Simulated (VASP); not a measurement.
# SrCa11Y4 (a cell with a defect) in VASP: a series of runs

SrCa11Y4 (a cell with a defect) is run at these levels: PBEsol; tasks: single point, relaxation of the atoms.

All numbers are computed with VASP 6.6.1; they aren't measurements. Logs are shortened: lines on timing, memory, paths and dates and some standing lists are left out, and cuts for length are marked.

## (1) The cell of the first run

The cell holds a defect, 16 atoms: a = 12.008 Å, b = 12.008 Å, c = 6.004 Å, α = 60.00°, β = 60.00°, γ = 60.00°.

## (2) Single point, PBEsol

INCAR reads:

```
SYSTEM = SrCa11Y4
  PREC = Accurate
  ENCUT = 400
  EDIFF = 1E-6
  ISMEAR = -1
  SIGMA = 0.1
  LREAL = .FALSE.
  LASPH = .TRUE.
  NELM = 120
  ALGO = Normal
  ISIF = 2
  LWAVE = .FALSE.
  LCHARG = .TRUE.
  GGA = PS
  LELF = .TRUE.
  LVHAR = .TRUE.
  NBANDS = 96
  GGA_COMPAT = .FALSE.
```

KPOINTS reads:

```
Automatic mesh
0
G
  1 1 2
  0 0 0
```

POSCAR reads:

```
SrCa11Y4
1.0
    0.0000000000      8.4911400000      8.4911400000
    8.4911400000      0.0000000000      8.4911400000
    4.2455700000      4.2455700000      0.0000000000
Sr Ca Y
1 11 4
Direct
    0.1249738465      0.1249738465      0.2500523069
    0.3754366611      0.3754366611      0.7491266778
    0.2552379374      0.2552379374      0.4895241252
    0.1251828688      0.6249140007      0.2499031305
    0.3755288234      0.8743580198      0.7501131569
    0.2524006733      0.7429870524      0.5046122743
    0.6249140007      0.1251828688      0.2499031305
    0.8743580198      0.3755288234      0.7501131569
    0.7429870524      0.2524006733      0.5046122743
    0.6250876425      0.6250876425      0.2498247150
    0.8745664913      0.8745664913      0.7508670175
    0.7500398109      0.7500398109      0.4999203781
   -0.0060077181     -0.0060077181      0.0120154361
   -0.0016061300      0.5074352623     -0.0058291323
    0.5074352623     -0.0016061300     -0.0058291323
    0.4994647577      0.4994647577      0.0010704846
```

Potentials or basis: VASP PAW PBE potentials, release 64 (Sr_sv, Ca_sv, Y_sv).

The run is started by

```
cat potpaw_PBE.64/Sr_sv/POTCAR potpaw_PBE.64/Ca_sv/POTCAR potpaw_PBE.64/Y_sv/POTCAR > POTCAR
mpirun -np 1 vasp_std > vasp.out
```

OUTCAR:

```text
SYSTEM = SrCa11Y4
   PREC = Accurate
   ENCUT = 400
   EDIFF = 1E-6
   ISMEAR = -1
   LREAL = .FALSE.
   LASPH = .TRUE.
   NELM = 120
   ISIF = 2
   GGA = PS

 ion  position               nearest neighbor table
   1  0.125  0.125  0.250-   3 3.73   3 3.73  13 3.74  13 3.74   6 3.75   9 3.75  15 3.75  14 3.75

   2  0.375  0.375  0.749-  16 3.67  16 3.67  14 3.70  15 3.70
   3  0.255  0.255  0.490-   1 3.73   1 3.73
   4  0.125  0.625  0.250-  13 3.62  14 3.65  14 3.65  16 3.67
   5  0.376  0.874  0.750-  16 3.68  15 3.71  15 3.71  13 3.74
   6  0.252  0.743  0.505-   1 3.75
   7  0.625  0.125  0.250-  13 3.62  15 3.65  15 3.65  16 3.67
   8  0.874  0.376  0.750-  16 3.68  14 3.71  14 3.71  13 3.74
   9  0.743  0.252  0.505-   1 3.75
  10  0.625  0.625  0.250-  14 3.66  15 3.66  16 3.68  16 3.68
  11  0.875  0.875  0.751-  14 3.60  15 3.60  13 3.62  13 3.62
  12  0.750  0.750  0.500-
  13  0.994  0.994  0.012-   4 3.62   7 3.62  11 3.62  11 3.62   1 3.74   1 3.74   5 3.74   8 3.74

  14  0.998  0.507  0.994-  11 3.60   4 3.65   4 3.65  10 3.66   2 3.70   8 3.71   8 3.71   1 3.75

  15  0.507  0.998  0.994-  11 3.60   7 3.65   7 3.65  10 3.66   2 3.70   5 3.71   5 3.71   1 3.75

  16  0.499  0.499  0.001-   2 3.67   2 3.67   4 3.67   7 3.67   5 3.68   8 3.68  10 3.68  10 3.68

  LATTYP: Found a base centered orthorhombic cell.
 ALAT       =    12.0082853480
 B/A-ratio  =     1.4142135624
 C/A-ratio  =     0.5000000000

  Lattice vectors:

 A1 = (  -4.2455700000,   4.2455700000,  -8.4911400000)
 A2 = (  -4.2455700000,   4.2455700000,   8.4911400000)
 A3 = (   4.2455700000,   4.2455700000,   0.0000000000)

Analysis of symmetry for initial positions (statically):
=====================================================================
 Subroutine PRICEL returns:
 Original cell was already a primitive cell.

 Routine SETGRP: Setting up the symmetry group for a
 base centered orthorhombic supercell.

 Subroutine GETGRP returns: Found  4 space group operations
 (whereof  4 operations were pure point group operations)
 out of a pool of  8 trial point group operations.

The static configuration has the point symmetry C_2v.

Analysis of symmetry for dynamics (positions and initial velocities):
=====================================================================
 Subroutine PRICEL returns:
 Original cell was already a primitive cell.

 Routine SETGRP: Setting up the symmetry group for a
 base centered orthorhombic supercell.

 Subroutine GETGRP returns: Found  4 space group operations
 (whereof  4 operations were pure point group operations)
 out of a pool of  8 trial point group operations.

The dynamic configuration has the point symmetry C_2v.

 Subroutine INISYM returns: Found  4 space group operations
 (whereof  4 operations are pure point group operations),
 and found     1 'primitive' translations

----------------------------------------------------------------------------------------

                                     Primitive cell

  volume of cell :     612.2066

  direct lattice vectors                    reciprocal lattice vectors
     0.000000000  8.491140000  8.491140000    -0.058884908  0.058884908  0.058884908
     8.491140000  0.000000000  8.491140000     0.058884908 -0.058884908  0.058884908
     4.245570000  4.245570000  0.000000000     0.117769817  0.117769817 -0.117769817

  length of vectors
    12.008285348 12.008285348  6.004142674     0.101991653  0.101991653  0.203983306

  position of ions in fractional coordinates (direct lattice)
     0.124973846  0.124973846  0.250052307
     0.375436661  0.375436661  0.749126678
     0.255237937  0.255237937  0.489524125
     0.125182869  0.624914001  0.249903131
     0.375528823  0.874358020  0.750113157
     0.252400673  0.742987052  0.504612274
[... 8 lines left out ...]
     0.507435262  0.998393870  0.994170868
     0.499464758  0.499464758  0.001070485

  ion indices of the primitive-cell ions
   primitive index   ion index
                 1           1
                 2           2
                 3           3
                 4           4
                 5           5
                 6           6
[... 8 lines left out ...]
                15          15
                16          16

----------------------------------------------------------------------------------------

 KPOINTS: Automatic mesh

Automatic generation of k-mesh.
 Grid dimensions read from file:
 generate k-points for:    1    1    2

 Generating k-lattice:

  Cartesian coordinates                     Fractional coordinates (reciprocal lattice)
    -0.058884908  0.058884908  0.058884908     1.000000000  0.000000000  0.000000000
     0.058884908 -0.058884908  0.058884908     0.000000000  1.000000000  0.000000000
     0.058884908  0.058884908 -0.058884908     0.000000000  0.000000000  0.500000000

  Length of vectors
     0.101991653  0.101991653  0.101991653

  Shift w.r.t. Gamma in fractional coordinates (k-lattice)
     0.000000000  0.000000000  0.000000000

 Subroutine IBZKPT returns following result:
 ===========================================

 Found      2 irreducible k-points:

 Following reciprocal coordinates:
            Coordinates               Weight
  0.000000  0.000000  0.000000      1.000000
  0.000000  0.000000  0.500000      1.000000
   k-points           NKPTS =      2   k-points in BZ     NKDIM =      2   number of bands    NBANDS=     96
   number of dos      NEDOS =    301   number of ions     NIONS =     16
   total plane-waves  NPLWV = 256000
   dimension x,y,z NGX =    80 NGY =   80 NGZ =   40
   dimension x,y,z NGXF=   160 NGYF=  160 NGZF=   80
   ions per type =               1  11   4
   NGX,Y,Z   is equivalent  to a cutoff of  11.08, 11.08, 11.08 a.u.
   NGXF,Y,Z  is equivalent  to a cutoff of  22.15, 22.15, 22.15 a.u.
 SYSTEM =  SrCa11Y4
   PREC   = accura    normal or accurate (medium, high low for compatibility)
   ISTART =      0    job   : 0-new  1-cont  2-samecut
   ICHARG =      2    charge: 1-file 2-atom 10-const
   ISPIN  =      1    spin polarized calculation?
   LNONCOLLINEAR =      F non collinear calculations
   LSORBIT =      F    spin-orbit coupling
   LASPH  =      T    aspherical Exc in radial PAW
   ENCUT  =  400.0 eV  29.40 Ry    5.42 a.u.  19.58 19.58  9.79*2*pi/ulx,y,z
   NELM   =    120;   NELMIN=  2; NELMDL= -5     # of ELM steps
   EDIFF  = 0.1E-05   stopping-criterion for ELM
   LREAL  =      F    real-space projection
   EDIFFG = 0.1E-04   stopping-criterion for IOM
   NSW    =      0    number of steps for IOM
   IBRION =     -1    ionic relax: 0-MD 1-quasi-New 2-CG
   NFREE  =      0    steps in history (QN), initial steepest desc. (CG)
   ISIF   =      2    stress and relaxation
   ISYM   =      2    0-nonsym 1-usesym 2-fastsym
   POTIM  = 0.5000    time-step for ionic-motion
   TEBEG  =    0.0;   TEEND  =   0.0 temperature during run
   PSTRESS=    0.0 pullay stress
   NELECT =     164.0000    total number of electrons
   NUPDOWN=      -1.0000    fix difference up-down
   EMIN   =  10.00;   EMAX   =-10.00  energy-range for DOS
   EFERMI =   0.00;   METHOD = LEGACY
   ISMEAR =    -1;   SIGMA  =   0.10  broadening in eV -4-tet -1-fermi 0-gaus
   EFERMI_NEDOS =   21; number of points for ismear=-14 and -15
   IALGO  =     38    algorithm
   IMIX   =      4    mixing-type and parameters
     AMIX     =   0.40;   BMIX     =  1.00
     AMIX_MAG =   1.60;   BMIX_MAG =  1.00
  volume/ion in A,a.u.               =      38.26       258.21
  Fermi-wavevector in a.u.,A,eV,Ry     =   1.055334  1.994293 15.153227  1.113731
  Thomas-Fermi vector in A             =   2.190529
   LORBIT       =      0    0 simple, 1 ext, 2 COOP (PROOUT), +10 PAW based schemes
   GGA     = PS    functional components
   LHFCALC =     F    Hartree Fock is set to
   AEXX    =    0.0000 exact exchange contribution
   IVDW    =     0    specifies the selected vdW correction
   LEPSILON=     F    determine dielectric tensor
   LRPA    =     F    only Hartree local field effects (RPA)
 non-spin polarized calculation
  energy-cutoff  :      400.00
  volume of cell :      612.21
 maximum number of plane-waves:     11132
 NGX is ok and might be reduce to    80
   NGX = 39   NGY = 39   NGZ = 19

 number of electron     164.0000020 magnetization

 Free energy of the ion-electron system (eV)
  ---------------------------------------------------
  ext. energy  EPLUGINS =         0.00000000
  ---------------------------------------------------
  free energy    TOTEN  =       -49.34024254 eV

  energy without entropy =      -48.19403081  energy(sigma->0) =      -48.76713667

 E-fermi :   2.4475     XC(G=0):  -8.3592

 val. band max:        2.3432176031   @ k =   0.0000   0.0000   0.0000
 cond. band min:       2.5265461614   @ k =   0.0000   0.0000   0.5000
 fundamental gap:      0.1833285583
 Fermi energy:         2.4475465452

 k-point     1 :       0.0000    0.0000    0.0000
  band No.  band energies     occupation
      1     -40.8675      2.00000
      2     -40.8383      2.00000
      3     -40.8383      2.00000
      4     -40.8028      2.00000
      5     -39.2800      2.00000
      6     -39.2153      2.00000
[... 86 lines left out ...]
     93       2.8099      0.05198
     94       3.1216      0.00236

 k-point     2 :       0.0000    0.0000    0.5000
  band No.  band energies     occupation
      1     -40.8674      2.00000
      2     -40.8383      2.00000
      3     -40.8383      2.00000
      4     -40.8028      2.00000
      5     -39.2798      2.00000
      6     -39.2149      2.00000
[... 86 lines left out ...]
     93       3.1206      0.00239
     94       3.1362      0.00204
 [bands above 94 left out]

------------------------ aborting loop because EDIFF is reached ----------------------------------------

  FORCE on cell =-STRESS in cart. coord.  units (eV):
  Direction    XX          YY          ZZ          XY          YZ          ZX
  --------------------------------------------------------------------------------------
  -------------------------------------------------------------------------------------
  Total       -3.5900981     -3.5900981     -3.4951768      0.0379342      0.0000000      0.0000000
  in kB       -9.3954782     -9.3954782     -9.1470643      0.0992757      0.0000000      0.0000000
  external PRESSURE =      -9.3126736 kB  Pullay stress =       0.0000000 kB

 VOLUME and BASIS-vectors are now :
 -----------------------------------------------------------------------------
  energy-cutoff  :      400.00
  volume of cell :      612.21
      direct lattice vectors                 reciprocal lattice vectors
     0.000000000  8.491140000  8.491140000    -0.058884908  0.058884908  0.058884908
     8.491140000  0.000000000  8.491140000     0.058884908 -0.058884908  0.058884908
     4.245570000  4.245570000  0.000000000     0.117769817  0.117769817 -0.117769817

 POSITION                                       TOTAL-FORCE (eV/Angst)
 -----------------------------------------------------------------------------------
      2.12278      2.12278      2.12234        -0.000000      0.000000      0.000028
      6.36835      6.36835      6.37577        -0.000000      0.000000     -0.008486
      4.24557      4.24557      4.33452         0.000000      0.000000      0.014499
      6.36721      2.12393      6.36918        -0.000449      0.000449     -0.001266
     10.60895      6.37333     10.61296         0.006905     -0.006905     -0.000567
      8.45117      4.28554      8.45198         0.005868     -0.005868     -0.009429
[... 8 lines left out ...]
     12.69832      8.52953     12.78621         0.002009     -0.002009      0.000491
      4.24557      4.24557      8.48205        -0.000000      0.000000     -0.003616
 -----------------------------------------------------------------------------------
    total drift:                                0.000000      0.000000      0.000389

  FREE ENERGIE OF THE ION-ELECTRON SYSTEM (eV)
  ---------------------------------------------------
  free  energy   TOTEN  =       -49.3402425378 eV

  energy  without entropy=      -48.1940308083  energy(sigma->0) =      -48.76713667
```

It took 4.2 min on 1 thread of AMD EPYC 9R45 (Zen 5), shared host; peak memory 0.56 GiB.

Results:

```
Free energy   : -49.3402 eV
Pressure      : -0.9 GPa
Largest force : 0.017 eV/Å
```

Forces on the atoms (eV/Å):
```
Sr   0.000  0.000  0.000
Ca   0.000  0.000 -0.008
Ca   0.000  0.000  0.014
Ca   0.000  0.000 -0.001
Ca   0.007 -0.007 -0.001
Ca   0.006 -0.006 -0.009
Ca   0.000  0.000 -0.001
Ca  -0.007  0.007 -0.001
Ca  -0.006  0.006 -0.009
Ca   0.000  0.000  0.000
Ca   0.000  0.000  0.004
Ca   0.000  0.000  0.017
Y    0.000  0.000 -0.002
Y   -0.002  0.002  0.000
Y    0.002 -0.002  0.000
Y    0.000  0.000 -0.004
```

Caveat: the k points lie up to 0.64 Å⁻¹ apart; the PAW data sets were made with another functional, which shifts forces and pressure a little.

## (3) Relaxation of the atoms, PBEsol

INCAR reads:

```
PREC = Accurate ; ENCUT = 450
EDIFF = 1E-7 ; ISMEAR = -1
SIGMA = 0.1 ; LREAL = F
LASPH = T ; NELM = 120
ALGO = Normal ; ISIF = 2
LWAVE = F ; LCHARG = F
GGA = PS ; IBRION = 2
NSW = 60 ; EDIFFG = -0.05
GGA_COMPAT = F ; NELMIN = 4
```

KPOINTS reads:

```
regular mesh
0
Gamma
  1 1 2
```

POSCAR reads:

```
SrCa11Y4
1.0
    0.0000000000      8.4911400000      8.4911400000
    8.4911400000      0.0000000000      8.4911400000
    4.2455700000      4.2455700000      0.0000000000
Sr Ca Y
1 11 4
Direct
    0.1250000000      0.1250000000      0.2500000000
    0.3750000000      0.3750000000      0.7500000000
    0.2500000000      0.2500000000      0.5000000000
    0.1250000000      0.6250000000      0.2500000000
    0.3750000000      0.8750000000      0.7500000000
    0.2500000000      0.7500000000      0.5000000000
    0.6250000000      0.1250000000      0.2500000000
    0.8750000000      0.3750000000      0.7500000000
    0.7500000000      0.2500000000      0.5000000000
    0.6250000000      0.6250000000      0.2500000000
    0.8750000000      0.8750000000      0.7500000000
    0.7500000000      0.7500000000      0.5000000000
    0.0000000000      0.0000000000      0.0000000000
    0.0000000000      0.5000000000      0.0000000000
    0.5000000000      0.0000000000      0.0000000000
    0.5000000000      0.5000000000      0.0000000000
```

Potentials or basis: VASP PAW PBE potentials, release 64 (Sr_sv, Ca_sv, Y_sv).

The run is started by

```
cat potpaw_PBE.64/Sr_sv/POTCAR potpaw_PBE.64/Ca_sv/POTCAR potpaw_PBE.64/Y_sv/POTCAR > POTCAR
mpirun -np 1 vasp_std > vasp.out
```

Wall time 22 min (1 thread of Intel Xeon Platinum 8488C (Sapphire Rapids), shared host); peak memory 0.74 GiB.

The run converged. Its results:

```
Free energy                  : -49.3335 eV
Energy gained by relaxing    : 2.1 meV/atom
Ionic steps                  : 6
Pressure after relaxing      : -0.9 GPa
Largest force after relaxing : 0.044 eV/Å
```

Forces on the atoms (eV/Å):
```
Sr   0.000  0.000 -0.002
Ca   0.000  0.000 -0.030
Ca   0.000  0.000  0.022
Ca   0.003 -0.003  0.000
Ca   0.031 -0.031 -0.001
Ca   0.008 -0.008 -0.017
Ca  -0.003  0.003  0.000
Ca  -0.031  0.031 -0.001
Ca  -0.008  0.008 -0.017
Ca   0.000  0.000  0.004
Ca   0.000  0.000  0.031
Ca   0.000  0.000  0.029
Y    0.000  0.000 -0.028
Y   -0.001  0.001  0.015
Y    0.001 -0.001  0.015
Y    0.000  0.000 -0.019
```

Step by step:
```
step  energy change (eV)  largest force (eV/Å)  pressure (GPa)
   1              0.0000                0.1647           -0.94
   2             -0.0062                0.1508           -0.94
   3             -0.0207                0.1103           -0.94
   4             -0.0309                0.0628           -0.93
   5             -0.0310                0.0562           -0.93
   6             -0.0329                0.0442           -0.93
```

Final structure:
```
CELL_PARAMETERS angstrom
0.00000 8.49114 8.49114
8.49114 0.00000 8.49114
4.24557 4.24557 0.00000
ATOMIC_POSITIONS crystal
Sr 0.12506 0.12506 0.24989
Ca 0.37603 0.37603 0.74793
Ca 0.25450 0.25450 0.49099
Ca 0.12530 0.62480 0.24990
Ca 0.37715 0.87277 0.75008
Ca 0.25247 0.74366 0.50387
Ca 0.62480 0.12530 0.24990
Ca 0.87277 0.37715 0.75008
Ca 0.74366 0.25247 0.50387
Ca 0.62495 0.62495 0.25009
Ca 0.87391 0.87391 0.75217
Ca 0.74983 0.74983 0.50035
Y 0.99512 0.99512 0.00976
Y 0.99814 0.50651 0.99535
Y 0.50651 0.99814 0.99535
Y 0.49979 0.49979 0.00042
```

Levels at points of the mesh, in eV from the Fermi level:
| k point | band 78 | band 79 | band 80 | band 81 | band 82 | band 83 | band 84 | band 85 |
| --- | --- | --- | --- | --- | --- | --- | --- | --- |
| (0.00, 0.00, 0.00) | -0.29 | -0.29 | -0.11 | -0.11 | -0.11 | 0.11 | 0.11 | 0.12 |
| (0.00, 0.00, 0.50) | -0.32 | -0.29 | -0.28 | 0.08 | 0.10 | 0.11 | 0.12 | 0.13 |

Caveat: the k points lie up to 0.64 Å⁻¹ apart; the PAW data sets were made with another functional, which shifts forces and pressure a little; the relaxation stopped at a loose force limit of 0.05 eV/Å, so its end isn't a converged minimum.
